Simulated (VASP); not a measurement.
# ZnNi (Pm-3m) in VASP: further runs

ZnNi is run at these levels: PBEsol; tasks: single point.

Everything below comes from runs of VASP 6.6.1. Logs are shortened: lines on timing, memory, paths and dates and some standing lists are left out, and cuts for length are marked.

**1. The cell of the first run**

Symmetry: Pm-3m, No. 221, cubic system. The conventional cell has a = 2.908 Å, b = 2.908 Å, c = 2.908 Å, α = 90.00°, β = 90.00°, γ = 90.00°. Within 3.3 Å of Zn (site symmetry m-3m) lie 8 Ni at 2.52 Å and 6 Zn at 2.91 Å. Ni (site symmetry m-3m) has 8 Zn at 2.52 Å and 6 Ni at 2.91 Å within 3.3 Å.

**2. Single point, PBEsol, non-collinear spin, typed start**

The input, INCAR:

```
SYSTEM = ZnNi
  PREC = Accurate
  ENCUT = 600
  EDIFF = 1E-6
  ISMEAR = 0
  SIGMA = 0.1
  LREAL = .False.
  LASPH = .True.
  NELM = 200
  ALGO = Normal
  ISIF = 2
  LWAVE = .False.
  LCHARG = .True.
  LNONCOLLINEAR = .True.
  MAGMOM = 0 0 0 0 0 1.5
  LORBIT = 11
  LMAXMIX = 4
  GGA = PS
  LVHAR = .True.
  NBANDS = 34
  GGA_COMPAT = .False.
```

The input, KPOINTS:

```
regular mesh
0
Gamma
  6 6 6
  0 0 0
```

The input, POSCAR:

```
ZnNi
1.0
    2.9083000000      0.0000000000      0.0000000000
    0.0000000000      2.9083000000      0.0000000000
    0.0000000000      0.0000000000      2.9083000000
Zn Ni
1 1
Direct
    0.5000000000      0.5000000000      0.5000000000
    0.0000000000      0.0000000000      0.0000000000
```

Potentials or basis: VASP PAW PBE potentials, release 64 (Zn, Ni).

Started as:

```
cat potpaw_PBE.64/Zn/POTCAR potpaw_PBE.64/Ni/POTCAR > POTCAR
mpirun -np 1 vasp_ncl > vasp.out
```

OUTCAR:

```text
SYSTEM = ZnNi
   PREC = Accurate
   ENCUT = 600
   EDIFF = 1E-6
   ISMEAR = 0
   LREAL = .False.
   LASPH = .True.
   NELM = 200
   ISIF = 2
   LNONCOLLINEAR = .True.
   LORBIT = 11
   GGA = PS

 ion  position               nearest neighbor table
   1  0.500  0.500  0.500-   2 2.52   2 2.52   2 2.52   2 2.52   2 2.52   2 2.52   2 2.52   2 2.52

   2  0.000  0.000  0.000-   1 2.52   1 2.52   1 2.52   1 2.52   1 2.52   1 2.52   1 2.52   1 2.52

  LATTYP: Found a simple cubic cell.
 ALAT       =     2.9083000000

  Lattice vectors:

 A1 = (   2.9083000000,   0.0000000000,   0.0000000000)
 A2 = (   0.0000000000,   2.9083000000,   0.0000000000)
 A3 = (   0.0000000000,   0.0000000000,   2.9083000000)

Analysis of symmetry for initial positions (statically):
=====================================================================
 Subroutine PRICEL returns:
 Original cell was already a primitive cell.

 Routine SETGRP: Setting up the symmetry group for a
 simple cubic supercell.

 Subroutine GETGRP returns: Found 48 space group operations
 (whereof 48 operations were pure point group operations)
 out of a pool of 48 trial point group operations.

The static configuration has the point symmetry O_h .

Analysis of symmetry for dynamics (positions and initial velocities):
=====================================================================
 Subroutine PRICEL returns:
 Original cell was already a primitive cell.

 Routine SETGRP: Setting up the symmetry group for a
 simple cubic supercell.

 Subroutine GETGRP returns: Found 48 space group operations
 (whereof 48 operations were pure point group operations)
 out of a pool of 48 trial point group operations.

The dynamic configuration has the point symmetry O_h .

Analysis of structural, dynamic, and magnetic symmetry:
=====================================================================
 Subroutine PRICEL returns:
 Original cell was already a primitive cell.

 Routine SETGRP: Setting up the symmetry group for a
 simple cubic supercell.

 Subroutine GETGRP returns: Found  8 space group operations
 (whereof  8 operations were pure point group operations)
 out of a pool of 48 trial point group operations.

The overall configuration has the point symmetry C_4h.

 Subroutine INISYM returns: Found  8 space group operations
 (whereof  8 operations are pure point group operations),
[... 125 lines left out ...]
   LEPSILON=     F    determine dielectric tensor
   LRPA    =     F    only Hartree local field effects (RPA)
 Gauss-broadening in eV      SIGMA  =   0.10
  energy-cutoff  :      600.00
  volume of cell :       24.60
 maximum number of plane-waves:      1680
 NGX is ok and might be reduce to    24
   NGX = 11   NGY = 11   NGZ = 11

 number of electron      21.9999998 magnetization      -0.0000000      0.0000000      0.0809952

 number of electron      21.9999998 magnetization      -0.0000000     -0.0000000      0.0801449

 number of electron      21.9999998 magnetization       0.0000000      0.0000000      0.0808459

 Free energy of the ion-electron system (eV)
  ---------------------------------------------------
  ext. energy  EPLUGINS =         0.00000000
  ---------------------------------------------------
  free energy    TOTEN  =        -8.18813239 eV

  energy without entropy =       -8.17806014  energy(sigma->0) =       -8.18309627

 E-fermi :   5.6309     XC(G=0): -12.7775

 val. band max:        5.6290770144   @ k =   0.5000   0.1667   0.0000
 cond. band min:       5.7082252747   @ k =   0.1667   0.1667   0.5000
 fundamental gap:      0.0791482602
 Fermi energy:         5.6308578573

 k-point     1 :       0.0000    0.0000    0.0000
  band No.  band energies     occupation
      1      -4.2211      1.00000
      2      -4.2169      1.00000
      3      -1.7444      1.00000
      4      -1.7444      1.00000
      5      -1.7424      1.00000
      6      -1.7424      1.00000
[... 877 lines left out ...]
     33      22.9275      0.00000
     34      22.9347      0.00000

 [... further k-points ...]

------------------------ aborting loop because EDIFF is reached ----------------------------------------

  FORCE on cell =-STRESS in cart. coord.  units (eV):
  Direction    XX          YY          ZZ          XY          YZ          ZX
  --------------------------------------------------------------------------------------
  -------------------------------------------------------------------------------------
  Total       -1.4560309     -1.4560309     -1.4560809      0.0000000     -0.0000000      0.0000000
  in kB      -94.8338928    -94.8338928    -94.8371478      0.0000027     -0.0000000      0.0000000
  external PRESSURE =     -94.8349778 kB  Pullay stress =       0.0000000 kB

 VOLUME and BASIS-vectors are now :
 -----------------------------------------------------------------------------
  energy-cutoff  :      600.00
  volume of cell :       24.60
      direct lattice vectors                 reciprocal lattice vectors
     2.908300000  0.000000000  0.000000000     0.343843482  0.000000000  0.000000000
     0.000000000  2.908300000  0.000000000     0.000000000  0.343843482  0.000000000
     0.000000000  0.000000000  2.908300000     0.000000000  0.000000000  0.343843482

 POSITION                                       TOTAL-FORCE (eV/Angst)
 -----------------------------------------------------------------------------------
      1.45415      1.45415      1.45415         0.000000      0.000000      0.000000
      0.00000      0.00000      0.00000         0.000000      0.000000      0.000000
 -----------------------------------------------------------------------------------
    total drift:                                0.000000     -0.000000     -0.000000

  FREE ENERGIE OF THE ION-ELECTRON SYSTEM (eV)
  ---------------------------------------------------
  free  energy   TOTEN  =        -8.1881323938 eV

  energy  without entropy=       -8.1780601383  energy(sigma->0) =       -8.18309627

 total charge

# of ion       s       p       d       tot
------------------------------------------
    1        0.603   0.537   9.745  10.885
    2        0.413   0.408   8.425   9.247
--------------------------------------------------
tot          1.017   0.945  18.170  20.132

 magnetization (x)

# of ion       s       p       d       tot
------------------------------------------
    1        0.000   0.000   0.000   0.000
    2        0.000   0.000  -0.000   0.000
--------------------------------------------------
tot          0.000   0.000  -0.000   0.000

 magnetization (y)

# of ion       s       p       d       tot
------------------------------------------
    1        0.000   0.000  -0.000   0.000
    2        0.000   0.000   0.000   0.000
--------------------------------------------------
tot          0.000   0.000   0.000   0.000

 magnetization (z)

# of ion       s       p       d       tot
------------------------------------------
    1       -0.000   0.000  -0.001  -0.000
    2        0.003   0.000   0.079   0.082
--------------------------------------------------
tot          0.003   0.001   0.078   0.082
```

It took 83 s on 1 thread of Intel Xeon 8481C, shared host; peak memory 0.24 GiB.

Results:

| Quantity | Value |
| --- | --- |
| Free energy | -8.1881 eV |
| Pressure | -9.5 GPa |
| Band gap on the k mesh | zero (bands 22 and 23 overlap by 5.21 eV) |
| Net moment | 0.08 μB per cell |
| Valence electrons inside the program's atomic spheres | Zn 10.88; Ni 9.25 |

Moments on the atoms (μB; x, y, z):
```
Zn  0.00 0.00 0.00
Ni  0.00 0.00 0.08
```

Caveat: the k points lie up to 0.36 Å⁻¹ apart, too coarse for converged energies and pressures of a metal; the PAW data sets were made with another functional, which shifts forces and pressure a little.

**3. Single point, PBEsol, non-collinear spin, typed start**

The input, INCAR:

```
PREC = Accurate ; ENCUT = 600
EDIFF = 1E-6 ; ISMEAR = 0
SIGMA = 0.1 ; LREAL = F
LASPH = T ; NELM = 200
ALGO = Normal ; ISIF = 2
LWAVE = F ; LCHARG = F
LNONCOLLINEAR = T ; MAGMOM = 0 0 0 1.5 0 0
LORBIT = 11 ; LMAXMIX = 4
GGA = PS ; NBANDS = 34
GGA_COMPAT = F
```

The input, KPOINTS:

```
Automatic mesh
0
Gamma
  6 6 6
```

POSCAR is that of step 2.

Potentials or basis: VASP PAW PBE potentials, release 64 (Zn, Ni).

Started as:

```
cat potpaw_PBE.64/Zn/POTCAR potpaw_PBE.64/Ni/POTCAR > POTCAR
mpirun -np 1 vasp_ncl > vasp.out
```

OUTCAR:

```text
PREC = Accurate
   ENCUT = 600
   EDIFF = 1E-6
   ISMEAR = 0
   LREAL = F
   LASPH = T
   NELM = 200
   ISIF = 2
   LNONCOLLINEAR = T
   LORBIT = 11
   GGA = PS

 ion  position               nearest neighbor table
   1  0.500  0.500  0.500-   2 2.52   2 2.52   2 2.52   2 2.52   2 2.52   2 2.52   2 2.52   2 2.52

   2  0.000  0.000  0.000-   1 2.52   1 2.52   1 2.52   1 2.52   1 2.52   1 2.52   1 2.52   1 2.52

  LATTYP: Found a simple cubic cell.
 ALAT       =     2.9083000000

  Lattice vectors:

 A1 = (   2.9083000000,   0.0000000000,   0.0000000000)
 A2 = (   0.0000000000,   2.9083000000,   0.0000000000)
 A3 = (   0.0000000000,   0.0000000000,   2.9083000000)

Analysis of symmetry for initial positions (statically):
=====================================================================
 Subroutine PRICEL returns:
 Original cell was already a primitive cell.

 Routine SETGRP: Setting up the symmetry group for a
 simple cubic supercell.

 Subroutine GETGRP returns: Found 48 space group operations
 (whereof 48 operations were pure point group operations)
 out of a pool of 48 trial point group operations.

The static configuration has the point symmetry O_h .

Analysis of symmetry for dynamics (positions and initial velocities):
=====================================================================
 Subroutine PRICEL returns:
 Original cell was already a primitive cell.

 Routine SETGRP: Setting up the symmetry group for a
 simple cubic supercell.

 Subroutine GETGRP returns: Found 48 space group operations
 (whereof 48 operations were pure point group operations)
 out of a pool of 48 trial point group operations.

The dynamic configuration has the point symmetry O_h .

Analysis of structural, dynamic, and magnetic symmetry:
=====================================================================
 Subroutine PRICEL returns:
[... 159 lines left out ...]
  energy without entropy =       -8.17805856  energy(sigma->0) =       -8.18309547

 E-fermi :   5.6309     XC(G=0): -12.7775

 val. band max:        5.6290389491   @ k =   0.5000   0.1667   0.0000
 cond. band min:       5.7081849949   @ k =   0.1667   0.5000   0.1667
 fundamental gap:      0.0791460459
 Fermi energy:         5.6308534446

 k-point     1 :       0.0000    0.0000    0.0000
  band No.  band energies     occupation
      1      -4.2211      1.00000
      2      -4.2169      1.00000
      3      -1.7444      1.00000
      4      -1.7444      1.00000
      5      -1.7424      1.00000
      6      -1.7424      1.00000
[... 877 lines left out ...]
     33      22.9276      0.00000
     34      22.9281      0.00000

 [... further k-points ...]

------------------------ aborting loop because EDIFF is reached ----------------------------------------

  FORCE on cell =-STRESS in cart. coord.  units (eV):
  Direction    XX          YY          ZZ          XY          YZ          ZX
  --------------------------------------------------------------------------------------
  -------------------------------------------------------------------------------------
  Total       -1.4559190     -1.4559271     -1.4559271      0.0000000      0.0000000      0.0000000
  in kB      -94.8265991    -94.8271259    -94.8271259      0.0000000      0.0000031      0.0000000
  external PRESSURE =     -94.8269503 kB  Pullay stress =       0.0000000 kB

 VOLUME and BASIS-vectors are now :
 -----------------------------------------------------------------------------
  energy-cutoff  :      600.00
  volume of cell :       24.60
      direct lattice vectors                 reciprocal lattice vectors
     2.908300000  0.000000000  0.000000000     0.343843482  0.000000000  0.000000000
     0.000000000  2.908300000  0.000000000     0.000000000  0.343843482  0.000000000
     0.000000000  0.000000000  2.908300000     0.000000000  0.000000000  0.343843482

 POSITION                                       TOTAL-FORCE (eV/Angst)
 -----------------------------------------------------------------------------------
      1.45415      1.45415      1.45415         0.000000      0.000000      0.000000
      0.00000      0.00000      0.00000         0.000000      0.000000      0.000000
 -----------------------------------------------------------------------------------
    total drift:                                0.000000     -0.000000     -0.000000

  FREE ENERGIE OF THE ION-ELECTRON SYSTEM (eV)
  ---------------------------------------------------
  free  energy   TOTEN  =        -8.1881323744 eV

  energy  without entropy=       -8.1780585580  energy(sigma->0) =       -8.18309547

 total charge

# of ion       s       p       d       tot
------------------------------------------
    1        0.603   0.537   9.745  10.885
    2        0.413   0.408   8.425   9.247
--------------------------------------------------
tot          1.017   0.945  18.170  20.132

 magnetization (x)

# of ion       s       p       d       tot
------------------------------------------
    1       -0.000   0.000  -0.001  -0.000
    2        0.003   0.000   0.078   0.082
--------------------------------------------------
tot          0.003   0.001   0.078   0.082

 magnetization (y)

# of ion       s       p       d       tot
------------------------------------------
    1        0.000   0.000  -0.000   0.000
    2       -0.000  -0.000   0.000  -0.000
--------------------------------------------------
tot         -0.000  -0.000  -0.000  -0.000

 magnetization (z)

# of ion       s       p       d       tot
------------------------------------------
    1        0.000   0.000   0.000   0.000
    2        0.000   0.000   0.000   0.000
--------------------------------------------------
tot          0.000   0.000   0.000   0.000
```

stdout:

```text
POSCAR found type information on POSCAR ZnNi
 POSCAR found :  2 types and       2 ions
 scaLAPACK will be used
 -----------------------------------------------------------------------------
|                                                                             |
|                                                                             |
|     You enforced a specific xc type in the INCAR file but a different       |
|     I HOPE YOU KNOW WHAT YOU ARE DOING!                                     |
|                                                                             |
 -----------------------------------------------------------------------------

 LDA part: xc-table for (Slater+PW92), standard interpolation
 POSCAR, INCAR and KPOINTS ok, starting setup
 FFT: planning ... GRIDC
 FFT: planning ... GRID_SOFT
 FFT: planning ... GRID
 WAVECAR not read
 entering main loop
```

Run time: 75 s. Hardware: 1 thread of Intel Xeon 8481C, shared host; peak memory 0.24 GiB.

Results:

```yaml
Free_energy: -8.1881 eV
Pressure: -9.5 GPa
Band_gap_on_the_k_mesh: zero (bands 22 and 23 overlap by 5.21 eV)
Net_moment: 0.08 μB per cell
Valence_electrons_inside_the_program's_atomic_spheres: Zn 10.88; Ni 9.25
```

Moments on the atoms (μB; x, y, z):
```
Zn  0.00 0.00 0.00
Ni  0.08 0.00 0.00
```

Caveat: the k points lie up to 0.36 Å⁻¹ apart, too coarse for converged energies and pressures of a metal; the PAW data sets were made with another functional, which shifts forces and pressure a little.

The gap in the log of VASP goes by the Fermi energy; the results here count the filled bands.